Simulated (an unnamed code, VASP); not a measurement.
# TaN: VASP beside the unnamed code

One calculation is typed for both programs; each brings its own data sets. How far apart do they land? The cell is taken from a series of runs on this material, whose earlier steps may have relaxed, scaled, displaced or heated it; both programs get it as it stands.

Program: the unnamed code. Level of theory: plane waves, with VASP 6.6.1 beside it; PBEsol. Results are calculated unless marked as measured.

## Step 1: Starting point

The structure is tetragonal, space group I4/mmm (No. 139). The conventional cell has a = 3.217 Å, b = 3.217 Å, c = 4.312 Å, α = 90.00°, β = 90.00°, γ = 90.00°. N has 6 Ta at 2.16 to 2.27 Å nearest. Nearest to Ta lie 6 N at 2.16 to 2.27 Å. Farther neighbours and most contacts between anions are not listed.

Coordinates:

```xyz
2
Lattice="0.0000 2.2749 2.1561 2.2749 0.0000 2.1561 2.2749 2.2749 0.0000" Properties=species:S:1:pos:R:3 pbc="T T T"
N     0.0000    0.0000    0.0000
Ta    2.2749    2.2749    2.1561
```

## Step 2: VASP: zone-centre phonons, PBEsol

Second derivatives magnify differences that forces hide, and they need a tight electronic threshold.

Lines of VASP's logs that name or quote its potential files are left out.

File INCAR:

```
SYSTEM = TaN
PREC = Accurate
ENCUT = 600
EDIFF = 1E-08
NELM = 120
ISMEAR = 1
SIGMA = 0.2
LREAL = .FALSE.
ALGO = Normal
GGA = PS
NBANDS = 14
LASPH = .TRUE.
LORBIT = 11
LWAVE = .FALSE.
LCHARG = .FALSE.
ISIF = 2
IBRION = 8
GGA_COMPAT = .FALSE.
KPAR = 2
```

File POSCAR:

```
TaN
1.0
    0.0000000000      2.2748894733      2.1561413724
    2.2748894733      0.0000000000      2.1561413724
    2.2748894733      2.2748894733      0.0000000000
N Ta
1 1
Direct
    0.0000000000      0.0000000000      0.0000000000
    0.5000000000      0.5000000000      0.5000000000
```

File KPOINTS:

```
Automatic mesh
0
Gamma
16 16 16
0 0 0
```

PAW data sets: N and Ta_pv (PBE family, release 64).

The run is started by

```sh
$ mpirun -np 2 vasp_std
```

Numbers of over 12 decimals in the logs are rounded to 6 here.

Output:

```text
[banner, memory and clock lines left out]
running    2 mpi-ranks, on    1 nodes
 distrk:  each k-point on    1 cores,    2 groups
 distr:  one band on    1 cores,    1 groups

 POSCAR found type information on POSCAR N Ta
 POSCAR found :  2 types and       2 ions
|                                                                             |
|               ----> ADVICE to this user running VASP <----                  |
|                                                                             |
|     You enforced a specific xc type in the INCAR file but a different       |
|     [... a line on the potential file left out ...]
|     I HOPE YOU KNOW WHAT YOU ARE DOING!                                     |
|                                                                             |

 LDA part: xc-table for (Slater+PW92), standard interpolation
 POSCAR, INCAR and KPOINTS ok, starting setup
 FFT: planning ... GRIDC
 FFT: planning ... GRID_SOFT
 FFT: planning ... GRID
 WAVECAR not read
 entering main loop
       N       E                     dE             d eps       ncg     rms          rms(c)
DAV:   1     0.963835131955E+02    0.96384E+02   -0.97168E+03  9780   0.134E+03
DAV:   2    -0.223510984875E+02   -0.11873E+03   -0.11182E+03 11992   0.338E+02
DAV:   3    -0.258573383796E+02   -0.35062E+01   -0.34611E+01 11464   0.547E+01
DAV:   4    -0.258783480613E+02   -0.21010E-01   -0.20993E-01 11200   0.430E+00
DAV:   5    -0.258784805267E+02   -0.13247E-03   -0.13246E-03 11392   0.325E-01    0.222E+01
DAV:   6    -0.232232025526E+02    0.26553E+01   -0.61996E+00 11548   0.274E+01    0.916E+00
DAV:   7    -0.231110801071E+02    0.11212E+00   -0.41517E-01 11458   0.621E+00    0.641E+00
DAV:   8    -0.230735386187E+02    0.37541E-01   -0.16703E-01 11530   0.373E+00    0.138E+00
DAV:   9    -0.230684960596E+02    0.50426E-02   -0.15846E-02 11134   0.111E+00    0.384E-01
DAV:  10    -0.230683271671E+02    0.16889E-03   -0.50443E-04 13320   0.269E-01    0.101E-01
DAV:  11    -0.230683023425E+02    0.24825E-04   -0.49480E-05 11038   0.707E-02    0.197E-02
DAV:  12    -0.230683022210E+02    0.12149E-06   -0.27344E-06 12838   0.170E-02    0.101E-03
DAV:  13    -0.230683021740E+02    0.46981E-07   -0.10835E-07 10578   0.285E-03    0.593E-04
DAV:  14    -0.230683021441E+02    0.29975E-07   -0.35077E-09  7058   0.742E-04    0.292E-04
DAV:  15    -0.230683021379E+02    0.61095E-08   -0.60568E-10  5456   0.297E-04
   1 F= -.23068302E+02 E0= -.23068356E+02  d E =0.160268E-03
 Linear response reoptimize wavefunctions to high precision
DAV:   1    -0.230683021354E+02    0.25429E-08   -0.66836E-11  7394   0.969E-05
DAV:   2    -0.230683021354E+02    0.12278E-10   -0.11501E-11  5360   0.345E-05
 Linear response DOF=           4
 Linear response progress:
  Degree of freedom:   1/  4
       N       E                     dE             d eps       ncg     rms          rms(c)
RMM:   1    -0.231742847188E+00   -0.23174E+00    0.15275E-01 37983   0.287E+00
RMM:   2    -0.228474189432E+00    0.32687E-02   -0.37558E-03 29456   0.481E-01    0.129E-01
RMM:   3    -0.229262325204E+00   -0.78814E-03   -0.70239E-04 26964   0.161E-01    0.676E-02
RMM:   4    -0.230415568986E+00   -0.11532E-02   -0.36090E-04 27450   0.114E-01    0.209E-02
RMM:   5    -0.230472731306E+00   -0.57162E-04   -0.16483E-05 30917   0.323E-02    0.212E-03
RMM:   6    -0.230464037557E+00    0.86937E-05   -0.21112E-06 30859   0.669E-03    0.918E-04
RMM:   7    -0.230455521458E+00    0.85161E-05   -0.16478E-08 31354   0.193E-03    0.375E-04
RMM:   8    -0.230456443227E+00   -0.92177E-06   -0.83996E-08 32854   0.663E-04    0.154E-04
RMM:   9    -0.230455740641E+00    0.70259E-06    0.15673E-08 34368   0.241E-04    0.267E-05
RMM:  10    -0.230455436231E+00    0.30441E-06   -0.66033E-09 33900   0.836E-05    0.152E-05
RMM:  11    -0.230455409416E+00    0.26815E-07   -0.10672E-09 35483   0.309E-05    0.725E-06
RMM:  12    -0.230455458834E+00   -0.49419E-07    0.96336E-10 30722   0.161E-05    0.159E-06
RMM:  13    -0.230455461988E+00   -0.31538E-08   -0.50236E-09 30480   0.685E-06    0.939E-07
 first order change of Fermi-energy   0.34562E-03
 force on displaced ion       1 direction 1 :  -2.811   0.000   0.000
 Linear response progress:
  Degree of freedom:   2/  4
       N       E                     dE             d eps       ncg     rms          rms(c)
RMM:   1    -0.237214596905E+00   -0.23721E+00    0.15019E-01 21182   0.300E+00
RMM:   2    -0.232837151295E+00    0.43774E-02   -0.43582E-03 16484   0.530E-01    0.158E-01
RMM:   3    -0.233710411159E+00   -0.87326E-03   -0.86312E-04 14924   0.182E-01    0.839E-02
RMM:   4    -0.235043726238E+00   -0.13333E-02   -0.42572E-04 15217   0.125E-01    0.255E-02
RMM:   5    -0.235168818244E+00   -0.12509E-03   -0.21931E-05 17111   0.375E-02    0.273E-03
RMM:   6    -0.235168210279E+00    0.60796E-06   -0.20984E-06 17104   0.826E-03    0.122E-03
RMM:   7    -0.235157545841E+00    0.10664E-04   -0.22190E-07 17051   0.257E-03    0.424E-04
RMM:   8    -0.235159289936E+00   -0.17441E-05   -0.38495E-08 18122   0.867E-04    0.155E-04
RMM:   9    -0.235158299469E+00    0.99047E-06   -0.39344E-09 18260   0.291E-04    0.305E-05
RMM:  10    -0.235158085536E+00    0.21393E-06   -0.66463E-09 19604   0.951E-05    0.167E-05
RMM:  11    -0.235158047053E+00    0.38482E-07   -0.34897E-09 19794   0.280E-05    0.757E-06
RMM:  12    -0.235158085582E+00   -0.38529E-07    0.22296E-09 17855   0.118E-05    0.136E-06
RMM:  13    -0.235158088766E+00   -0.31836E-08    0.44879E-09 13772   0.615E-06    0.319E-07
 first order change of Fermi-energy   0.88728E-04
 force on displaced ion       1 direction 3 :   0.000   0.000  -9.947
 Linear response progress:
  Degree of freedom:   3/  4
       N       E                     dE             d eps       ncg     rms          rms(c)
RMM:   1    -0.139813049591E+00   -0.13981E+00    0.11607E+01 18275   0.245E+01
RMM:   2    -0.167975704681E+00   -0.28163E-01   -0.27632E-02 27519   0.151E+00    0.976E-02
RMM:   3    -0.167314117320E+00    0.66159E-03   -0.18862E-03 31922   0.265E-01    0.460E-02
RMM:   4    -0.166868789678E+00    0.44533E-03   -0.14680E-04 34774   0.817E-02    0.189E-02
RMM:   5    -0.166649865082E+00    0.21892E-03   -0.13478E-05 34346   0.226E-02    0.353E-03
RMM:   6    -0.166653568416E+00   -0.37033E-05   -0.19282E-06 33161   0.759E-03    0.740E-04
RMM:   7    -0.166653309627E+00    0.25879E-06   -0.59232E-07 36013   0.230E-03    0.374E-04
RMM:   8    -0.166654798641E+00   -0.14890E-05    0.19527E-07 35251   0.784E-04    0.768E-05
RMM:   9    -0.166655431918E+00   -0.63328E-06    0.12982E-07 35977   0.299E-04    0.398E-05
RMM:  10    -0.166655933987E+00   -0.50207E-06    0.49106E-08 32606   0.169E-04    0.618E-06
RMM:  11    -0.166655946147E+00   -0.12160E-07    0.73729E-09 38327   0.729E-05    0.458E-06
RMM:  12    -0.166655915181E+00    0.30966E-07    0.90993E-09 33907   0.406E-05    0.108E-06
RMM:  13    -0.166655919558E+00   -0.43773E-08    0.39276E-09 32790   0.221E-05    0.724E-07
 first order change of Fermi-energy  -0.15610E-03
 force on displaced ion       2 direction 1 :  -2.805   0.000   0.000
 Linear response progress:
  Degree of freedom:   4/  4
       N       E                     dE             d eps       ncg     rms          rms(c)
RMM:   1    -0.136894289419E+00   -0.13689E+00    0.11726E+01 10307   0.250E+01
RMM:   2    -0.166219151295E+00   -0.29325E-01   -0.27258E-02 15321   0.151E+00    0.129E-01
RMM:   3    -0.165253225907E+00    0.96593E-03   -0.18539E-03 17600   0.284E-01    0.592E-02
RMM:   4    -0.164608680078E+00    0.64455E-03   -0.20156E-04 18606   0.107E-01    0.192E-02
RMM:   5    -0.164407532791E+00    0.20115E-03   -0.19402E-05 19205   0.269E-02    0.606E-03
RMM:   6    -0.164371765025E+00    0.35768E-04   -0.29534E-06 18525   0.884E-03    0.102E-03
RMM:   7    -0.164364354630E+00    0.74104E-05   -0.25003E-06 19389   0.268E-03    0.348E-04
RMM:   8    -0.164366418152E+00   -0.20635E-05   -0.15273E-06 20098   0.990E-04    0.894E-05
RMM:   9    -0.164367402009E+00   -0.98386E-06   -0.22601E-06 19437   0.411E-04    0.436E-05
RMM:  10    -0.164368068911E+00   -0.66690E-06   -0.14009E-06 18013   0.258E-04    0.657E-06
RMM:  11    -0.164368025883E+00    0.43028E-07   -0.89216E-07 20842   0.125E-04    0.899E-06
RMM:  12    -0.164368013503E+00    0.12380E-07   -0.62689E-07 18889   0.716E-05    0.960E-07
RMM:  13    -0.164368022927E+00   -0.94241E-08   -0.43967E-07 18561   0.406E-05    0.125E-06
RMM:  14    -0.164368042871E+00   -0.19944E-07   -0.31259E-07 16968   0.257E-05    0.810E-07
RMM:  15    -0.164368034485E+00    0.83865E-08   -0.20325E-07 14471   0.173E-05    0.612E-07
RMM:  16    -0.164368038120E+00   -0.36352E-08   -0.11884E-07  8490   0.115E-05    0.477E-07
RMM:  17    -0.164368043633E+00   -0.55129E-08   -0.59656E-08 10009   0.880E-06    0.181E-07
 first order change of Fermi-energy   0.50826E-04
 force on displaced ion       2 direction 3 :   0.000   0.000  -9.942
 Linear response finished
```

Parts of OUTCAR (step 2):

```text
ion  position               nearest neighbor table
   1  0.000  0.000  0.000-   2 2.16   2 2.16   2 2.27   2 2.27   2 2.27   2 2.27
   2  0.500  0.500  0.500-   1 2.16   1 2.16   1 2.27   1 2.27   1 2.27   1 2.27

  LATTYP: Found a body centered tetragonal cell.
 ALAT       =     3.2171795460
 C/A-ratio  =     1.3403923167

 Subroutine GETGRP returns: Found 16 space group operations
 (whereof 16 operations were pure point group operations)

The static configuration has the point symmetry D_4h.

 Found    349 irreducible k-points:

   k-points           NKPTS =    349   k-points in BZ     NKDIM =    349   number of bands    NBANDS=     14

   dimension x,y,z NGX =    28 NGY =   28 NGZ =   28
   dimension x,y,z NGXF=    56 NGYF=   56 NGZF=   56

   ENCUT  =  600.0 eV  44.10 Ry    6.64 a.u.   6.26  6.26  6.43*2*pi/ulx,y,z

   NELECT =      16.0000    total number of electrons

 k-points in reciprocal lattice and weights: Automatic mesh
   0.00000000  0.00000000  0.00000000       0.000
   0.06250000  0.00000000  0.00000000       0.002
   0.12500000  0.00000000  0.00000000       0.002
   0.18750000  0.00000000  0.00000000       0.002
   0.25000000  0.00000000  0.00000000       0.002
   0.31250000  0.00000000  0.00000000       0.002
   0.37500000  0.00000000  0.00000000       0.002
   0.43750000  0.00000000  0.00000000       0.002
   0.50000000  0.00000000  0.00000000       0.001
[...]
-0.31250000  0.18750000  0.50000000       0.001
  -0.25000000  0.25000000  0.50000000       0.000

 average (electrostatic) potential at core
       1 -61.8152       2 -35.2420

  Total       -3.5988979     -3.5988979      0.1448473      0.0000000      0.0000000     -0.0000000
  in kB     -258.3760656   -258.3760656     10.3990403      0.0000000      0.0000000     -0.0000000
  external PRESSURE =    -168.7843636 kB  Pullay stress =       0.0000000 kB

  energy-cutoff  :      600.00
  volume of cell :       22.32
      direct lattice vectors                 reciprocal lattice vectors
     0.000000000  2.274889473  2.156141372    -0.219790898  0.219790898  0.231895740
     2.274889473  0.000000000  2.156141372     0.219790898 -0.219790898  0.231895740
     2.274889473  2.274889473  0.000000000     0.219790898  0.219790898 -0.231895740

 POSITION                                       TOTAL-FORCE (eV/Angst)
 -----------------------------------------------------------------------------------
      0.00000      0.00000      0.00000        -0.000000      0.000000      0.000000
      2.27489      2.27489      2.15614         0.000000     -0.000000      0.000000
 -----------------------------------------------------------------------------------
    total drift:                                0.000000      0.000000      0.000000

 Eigenvectors and eigenvalues of the dynamical matrix
 ----------------------------------------------------

   1 f  =   13.677194 THz    85.936346 2PiTHz  456.222095 cm-1    56.564305 meV
             X         Y         Z           dx          dy          dz
      0.000000  0.000000  0.000000    -0.000000    0.000000   -0.963441
      2.274889  2.274889  2.156141    -0.000000    0.000000    0.267919

   2 f  =    7.270363 THz    45.681039 2PiTHz  242.513211 cm-1    30.067793 meV
             X         Y         Z           dx          dy          dz
      0.000000  0.000000  0.000000     0.000000   -0.963493    0.000000
      2.274889  2.274889  2.156141     0.000000    0.267733   -0.000000

   3 f  =    7.270363 THz    45.681039 2PiTHz  242.513211 cm-1    30.067793 meV
             X         Y         Z           dx          dy          dz
      0.000000  0.000000  0.000000     0.963493    0.000000   -0.000000
      2.274889  2.274889  2.156141    -0.267733   -0.000000   -0.000000

   4 f/i=    0.001006 THz     0.006318 2PiTHz    0.033542 cm-1     0.004159 meV
             X         Y         Z           dx          dy          dz
      0.000000  0.000000  0.000000     0.000000   -0.000000    0.267919
      2.274889  2.274889  2.156141     0.000000   -0.000000    0.963441

   5 f/i=    0.001942 THz     0.012199 2PiTHz    0.064761 cm-1     0.008029 meV
             X         Y         Z           dx          dy          dz
      0.000000  0.000000  0.000000    -0.265603    0.033706    0.000000
      2.274889  2.274889  2.156141    -0.955827    0.121297    0.000000

   6 f/i=    0.001942 THz     0.012199 2PiTHz    0.064761 cm-1     0.008029 meV
             X         Y         Z           dx          dy          dz
      0.000000  0.000000  0.000000    -0.033706   -0.265603   -0.000000
      2.274889  2.274889  2.156141    -0.121297   -0.955827   -0.000000

 ELASTIC MODULI CONTR FROM IONIC RELAXATION (kBar)
 Direction    XX          YY          ZZ          XY          YZ          ZX
 --------------------------------------------------------------------------------
 XX           0.0000      0.0000      0.0000      0.0000      0.0000      0.0000
 YY           0.0000      0.0000      0.0000      0.0000      0.0000      0.0000
 ZZ           0.0000      0.0000      0.0000      0.0000      0.0000      0.0000
 XY           0.0000      0.0000      0.0000      0.0000      0.0000      0.0000
 YZ           0.0000      0.0000      0.0000      0.0000      0.0000      0.0000
 ZX           0.0000      0.0000      0.0000      0.0000      0.0000      0.0000
 --------------------------------------------------------------------------------
```

[end of part 1 of 2]

[Lines on the potential files, build, host, timing and source positions are cut from VASP's logs without a mark.]

[Logs are printed without paths, hosts, clocks, repeated set-up lines and the standing remarks that a program may print on its own settings, such as how far it seeks lower states.]

[Hosts, paths, dates, database ids (printed as entryN), source tags and the programs' standing remarks are cut or masked in the printed files.]

[VASP runs that did not converge can be left out without a line of their own.]
